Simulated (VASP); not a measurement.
# Mo (an interface model) in VASP: single point with PBE

Aim: the single point of Mo (an interface model) with PBE.

Program: VASP 6.6.1. These are calculated values, not measurements. Logs are shortened: lines on timing, memory, paths and dates and some standing lists are left out, and cuts for length are marked.

**1. The cell of the first run**

The cell holds layers of an interface, 12 atoms: a = 2.737 Å, b = 4.470 Å, c = 15.783 Å, α = 90.00°, β = 90.00°, γ = 90.00°.

**2. Single point, PBE**

Contents of INCAR:

```
PREC     = Accurate       # precision mode
ENCUT    = 520            # plane-wave cutoff, eV
EDIFF    = 1E-7           # SCF threshold, eV
ISMEAR   = 0              # smearing method
SIGMA    = 0.1            # smearing width, eV
LREAL    = False          # projectors in reciprocal space
LASPH    = True           # aspherical terms in the spheres
NELM     = 60             # most SCF steps
ALGO     = Fast           # electronic algorithm
ISIF     = 2              # what is computed and relaxed
LWAVE    = False          # write WAVECAR
LCHARG   = True           # write CHGCAR
GGA      = PE             # functional
LVHAR    = True         
NBANDS   = 96             # bands
KPAR     = 4
```

Contents of KPOINTS:

```
regular mesh
0
Gamma
  12 8 3
```

Contents of POSCAR:

```
Mo
1.0
    2.7370225068      0.0000000000      0.0000000000
    0.0000000000      4.4695390374      0.0000000000
    0.0000000000      0.0000000000     15.7829373983
Mo
12
Direct
    0.6666666667      0.5000000000      0.0407929228
    0.0000000000      0.5000000000      0.2042916114
    0.6666666667      0.0000000000      0.2860409557
    0.3333333333      0.0000000000      0.1225422671
    0.3333333333      0.5000000000      0.3677902999
    1.0000000000      0.0000000000      0.4495396442
    0.6666666667      0.0000000000      0.9497031429
    0.0000000000      0.0000000000      0.7862044543
    0.6666666667      0.5000000000      0.7044551101
    0.3333333333      0.5000000000      0.8679537986
    0.3333333333      1.0000000000      0.6227057658
    1.0000000000      0.5000000000      0.5409564215
```

Potentials or basis: VASP PAW PBE potentials, release 64 (Mo_sv).

Command:

```bash
> cat potpaw_PBE.64/Mo_sv/POTCAR > POTCAR
> mpirun -np 4 vasp_std > vasp.out
```

OUTCAR:

```text
PREC = Accurate
   ENCUT = 520
   EDIFF = 1E-7
   ISMEAR = 0
   LREAL = False
   LASPH = True
   NELM = 60
   ISIF = 2
   GGA = PE

 ion  position               nearest neighbor table
   1  0.667  0.500  0.041-   7 2.66   7 2.66   4 2.74   4 2.74   2 2.74  10 2.88   4 3.16   4 3.16
                             2 3.16  10 3.28
   2  0.000  0.500  0.204-   5 2.74   4 2.74   3 2.74   3 2.74   4 2.74   1 2.74   5 3.16   3 3.16
                             4 3.16   3 3.16   4 3.16   1 3.16
   3  0.667  0.000  0.286-   6 2.74   5 2.74   5 2.74   2 2.74   2 2.74   4 2.74   6 3.16   5 3.16
                             5 3.16   2 3.16   2 3.16   4 3.16
   4  0.333  0.000  0.123-   2 2.74   2 2.74   1 2.74   1 2.74   3 2.74   7 2.88   1 3.16   1 3.16
                             2 3.16   2 3.16   3 3.16   7 3.28
   5  0.333  0.500  0.368-   2 2.74   3 2.74   3 2.74   6 2.74   6 2.74  12 2.88   2 3.16   3 3.16
                             3 3.16   6 3.16   6 3.16  12 3.29
   6  0.000  0.000  0.450-  12 2.66  12 2.66   3 2.74   5 2.74   5 2.74  11 2.88   3 3.16   5 3.16
                             5 3.16  11 3.29
   7  0.667  0.000  0.950-   1 2.66   1 2.66  10 2.74  10 2.74   8 2.74   4 2.88  10 3.16  10 3.16
                             8 3.16   4 3.28
   8  0.000  0.000  0.786-  11 2.74   9 2.74   9 2.74  10 2.74  10 2.74   7 2.74  11 3.16   9 3.16
                             9 3.16  10 3.16  10 3.16   7 3.16
   9  0.667  0.500  0.704-  10 2.74   8 2.74   8 2.74  11 2.74  11 2.74  12 2.74  10 3.16   8 3.16
                             8 3.16  11 3.16  11 3.16  12 3.16
  10  0.333  0.500  0.868-   9 2.74   8 2.74   8 2.74   7 2.74   7 2.74   1 2.88   9 3.16   7 3.16
                             7 3.16   8 3.16   8 3.16   1 3.28
  11  0.333  0.000  0.623-   8 2.74  12 2.74  12 2.74   9 2.74   9 2.74   6 2.88   8 3.16   9 3.16
                             9 3.16  12 3.16  12 3.16   6 3.29
  12  0.000  0.500  0.541-   6 2.66   6 2.66  11 2.74  11 2.74   9 2.74   5 2.88  11 3.16  11 3.16
                             9 3.16   5 3.29

  LATTYP: Found a simple orthorhombic cell.
 ALAT       =     2.7370225068
 B/A-ratio  =     1.6329931618
 C/A-ratio  =     5.7664624091

  Lattice vectors:

 A1 = (   2.7370225068,   0.0000000000,   0.0000000000)
 A2 = (   0.0000000000,   4.4695390374,   0.0000000000)
 A3 = (   0.0000000000,   0.0000000000,  15.7829373983)

Analysis of symmetry for initial positions (statically):
=====================================================================
 Subroutine PRICEL returns:
 Original cell was already a primitive cell.

 Routine SETGRP: Setting up the symmetry group for a
 simple orthorhombic supercell.

 Subroutine GETGRP returns: Found  4 space group operations
 (whereof  2 operations were pure point group operations)
 out of a pool of  8 trial point group operations.

The static configuration has the point symmetry C_1h.
 The point group associated with its full space group is C_2v.

Analysis of symmetry for dynamics (positions and initial velocities):
=====================================================================
 Subroutine PRICEL returns:
 Original cell was already a primitive cell.

 Routine SETGRP: Setting up the symmetry group for a
 simple orthorhombic supercell.

 Subroutine GETGRP returns: Found  4 space group operations
 (whereof  2 operations were pure point group operations)
 out of a pool of  8 trial point group operations.

The dynamic configuration has the point symmetry C_1h.
 The point group associated with its full space group is C_2v.

 Subroutine INISYM returns: Found  4 space group operations
 (whereof  2 operations are pure point group operations),
 and found     1 'primitive' translations

----------------------------------------------------------------------------------------

                                     Primitive cell

  volume of cell :     193.0763

  direct lattice vectors                    reciprocal lattice vectors
     2.737022507  0.000000000  0.000000000     0.365360532  0.000000000  0.000000000
     0.000000000  4.469539037  0.000000000     0.000000000  0.223736719  0.000000000
[... 33 lines left out ...]

----------------------------------------------------------------------------------------

 KPOINTS: regular mesh

Automatic generation of k-mesh.
 Grid dimensions read from file:
 generate k-points for:   12    8    3

 Generating k-lattice:

  Cartesian coordinates                     Fractional coordinates (reciprocal lattice)
     0.030446711  0.000000000  0.000000000     0.083333333  0.000000000  0.000000000
     0.000000000  0.027967090  0.000000000     0.000000000  0.125000000  0.000000000
     0.000000000  0.000000000  0.021119854     0.000000000  0.000000000  0.333333333

  Length of vectors
     0.030446711  0.027967090  0.021119854

  Shift w.r.t. Gamma in fractional coordinates (k-lattice)
     0.000000000  0.000000000  0.000000000

 Subroutine IBZKPT returns following result:
 ===========================================

 Found     70 irreducible k-points:

 Following reciprocal coordinates:
            Coordinates               Weight
  0.000000  0.000000  0.000000      1.000000
  0.083333  0.000000  0.000000      2.000000
  0.166667  0.000000  0.000000      2.000000
  0.250000  0.000000  0.000000      2.000000
  0.333333  0.000000  0.000000      2.000000
  0.416667  0.000000  0.000000      2.000000
[... 16 lines left out ...]
  0.083333  0.375000  0.000000      4.000000
  0.166667  0.375000  0.000000      4.000000
 [... further k-points ...]
   k-points           NKPTS =     70   k-points in BZ     NKDIM =     70   number of bands    NBANDS=     96
   number of dos      NEDOS =    301   number of ions     NIONS =     12
   total plane-waves  NPLWV =  86400
   dimension x,y,z NGX =    20 NGY =   36 NGZ =  120
   dimension x,y,z NGXF=    40 NGYF=   72 NGZF=  240
   ions per type =              12
   NGX,Y,Z   is equivalent  to a cutoff of  12.15, 13.39, 12.64 a.u.
   NGXF,Y,Z  is equivalent  to a cutoff of  24.30, 26.78, 25.28 a.u.
 SYSTEM =  unknown system
   PREC   = accura    normal or accurate (medium, high low for compatibility)
   ISTART =      0    job   : 0-new  1-cont  2-samecut
   ICHARG =      2    charge: 1-file 2-atom 10-const
   ISPIN  =      1    spin polarized calculation?
   LNONCOLLINEAR =      F non collinear calculations
   LSORBIT =      F    spin-orbit coupling
   LASPH  =      T    aspherical Exc in radial PAW
   ENCUT  =  520.0 eV  38.22 Ry    6.18 a.u.   5.09  8.31 29.35*2*pi/ulx,y,z
   NELM   =     60;   NELMIN=  2; NELMDL= -5     # of ELM steps
   EDIFF  = 0.1E-06   stopping-criterion for ELM
   LREAL  =      F    real-space projection
   EDIFFG = 0.1E-05   stopping-criterion for IOM
   NSW    =      0    number of steps for IOM
   IBRION =     -1    ionic relax: 0-MD 1-quasi-New 2-CG
   NFREE  =      0    steps in history (QN), initial steepest desc. (CG)
   ISIF   =      2    stress and relaxation
   ISYM   =      2    0-nonsym 1-usesym 2-fastsym
   POTIM  = 0.5000    time-step for ionic-motion
   TEBEG  =    0.0;   TEEND  =   0.0 temperature during run
   PSTRESS=    0.0 pullay stress
   NELECT =     168.0000    total number of electrons
   NUPDOWN=      -1.0000    fix difference up-down
   EMIN   =  10.00;   EMAX   =-10.00  energy-range for DOS
   EFERMI =   0.00;   METHOD = LEGACY
   ISMEAR =     0;   SIGMA  =   0.10  broadening in eV -4-tet -1-fermi 0-gaus
   EFERMI_NEDOS =   21; number of points for ismear=-14 and -15
   IALGO  =     68    algorithm
   IMIX   =      4    mixing-type and parameters
     AMIX     =   0.40;   BMIX     =  1.00
     AMIX_MAG =   1.60;   BMIX_MAG =  1.00
  volume/ion in A,a.u.               =      16.09       108.58
  Fermi-wavevector in a.u.,A,eV,Ry     =   1.562914  2.953478 33.234933  2.442699
  Thomas-Fermi vector in A             =   2.665762
   LORBIT       =      0    0 simple, 1 ext, 2 COOP (PROOUT), +10 PAW based schemes
   GGA     = PE    functional components
   LHFCALC =     F    Hartree Fock is set to
   AEXX    =    0.0000 exact exchange contribution
   IVDW    =     0    specifies the selected vdW correction
   LEPSILON=     F    determine dielectric tensor
   LRPA    =     F    only Hartree local field effects (RPA)
 non-spin polarized calculation
 RMM-DIIS sequential band-by-band and
 Gauss-broadening in eV      SIGMA  =   0.10
  energy-cutoff  :      520.00
  volume of cell :      193.08
 maximum number of plane-waves:      5244
   NGX = 11   NGY = 17   NGZ = 59

 number of electron     168.0000006 magnetization

 Free energy of the ion-electron system (eV)
  ---------------------------------------------------
  ext. energy  EPLUGINS =         0.00000000
  ---------------------------------------------------
  free energy    TOTEN  =      -129.49272801 eV

  energy without entropy =     -129.44427007  energy(sigma->0) =     -129.46849904

 E-fermi :  12.0412     XC(G=0): -13.2091

 val. band max:       12.0369247161   @ k =   0.1667   0.1250   0.3333
 cond. band min:      12.0423538117   @ k =   0.3333   0.3750   0.3333
 fundamental gap:      0.0054290957
 Fermi energy:        12.0411711874

 k-point     1 :       0.0000    0.0000    0.0000
  band No.  band energies     occupation
      1     -49.1200      2.00000
      2     -49.1006      2.00000
      3     -49.0357      2.00000
      4     -48.9783      2.00000
      5     -48.9426      2.00000
      6     -48.8869      2.00000
[... 2365 lines left out ...]
     95      13.4616      0.00000
     96      13.5518      0.00000

 [... further k-points ...]
[... 5 lines left out ...]
  --------------------------------------------------------------------------------------
  -------------------------------------------------------------------------------------
  Total       -5.2897024      3.0157537     -2.3816196      0.0000000      0.0000000      0.0000000
  in kB      -43.8947810     25.0251979    -19.7630535      0.0000000      0.0000000      0.0000000
  external PRESSURE =     -12.8775455 kB  Pullay stress =       0.0000000 kB

 VOLUME and BASIS-vectors are now :
 -----------------------------------------------------------------------------
  energy-cutoff  :      520.00
  volume of cell :      193.08
      direct lattice vectors                 reciprocal lattice vectors
     2.737022507  0.000000000  0.000000000     0.365360532  0.000000000  0.000000000
     0.000000000  4.469539037  0.000000000     0.000000000  0.223736719  0.000000000
     0.000000000  0.000000000 15.782937398     0.000000000  0.000000000  0.063359562

 POSITION                                       TOTAL-FORCE (eV/Angst)
 -----------------------------------------------------------------------------------
      1.82468      2.23477      0.64383         0.053713      0.000000      0.433163
      0.00000      2.23477      3.22432         0.001175      0.000000      0.181853
      1.82468      0.00000      4.51457        -0.002178      0.000000     -0.176805
      0.91234      0.00000      1.93408        -0.021075      0.000000     -0.244951
      0.91234      2.23477      5.80481         0.019569      0.000000      0.258292
      0.00000      0.00000      7.09506        -0.051203      0.000000     -0.403376
      1.82468      0.00000     14.98911         0.053713      0.000000     -0.433163
      0.00000      0.00000     12.40862         0.001175      0.000000     -0.181853
      1.82468      2.23477     11.11837        -0.002178      0.000000      0.176805
      0.91234      2.23477     13.69886        -0.021075      0.000000      0.244951
      0.91234      0.00000      9.82813         0.019569      0.000000     -0.258292
      0.00000      2.23477      8.53788        -0.051203      0.000000      0.403376
 -----------------------------------------------------------------------------------
    total drift:                               -0.000192      0.000000      0.000020

  FREE ENERGIE OF THE ION-ELECTRON SYSTEM (eV)
  ---------------------------------------------------
  free  energy   TOTEN  =      -129.4927280060 eV

  energy  without entropy=     -129.4442700715  energy(sigma->0) =     -129.46849904
```

Wall time 11 min (4 MPI ranks of Oxide Virtual Turin-like, shared host); peak memory 0.83 GiB.

What came out:

```
Free energy            : -129.4927 eV
Pressure               : -1.3 GPa
Largest force          : 0.436 eV/Å
Band gap on the k mesh : zero (bands 84 and 85 overlap by 1.47 eV)
```

Forces in eV/Å, atoms in the order of the input:
```
Mo   0.054  0.000  0.433
Mo   0.001  0.000  0.182
Mo  -0.002  0.000 -0.177
Mo  -0.021  0.000 -0.245
Mo   0.020  0.000  0.258
Mo  -0.051  0.000 -0.403
Mo   0.054  0.000 -0.433
Mo   0.001  0.000 -0.182
Mo  -0.002  0.000  0.177
Mo  -0.021  0.000  0.245
Mo   0.020  0.000 -0.258
Mo  -0.051  0.000  0.403
```

Levels at points of the mesh, in eV from the Fermi level:
```tsv
k point	band 82	band 83	band 84	band 85	band 86	band 87
(0.00, 0.00, 0.00)	-0.73	-0.48	-0.28	-0.20	0.40	0.61
(0.50, 0.00, 0.00)	-0.17	0.58	0.80	1.03	1.57	1.69
(0.00, 0.50, 0.00)	-0.41	0.67	0.67	0.74	0.74	1.12
(0.50, 0.50, 0.00)	-0.06	-0.05	-0.05	0.28	0.28	0.78
```
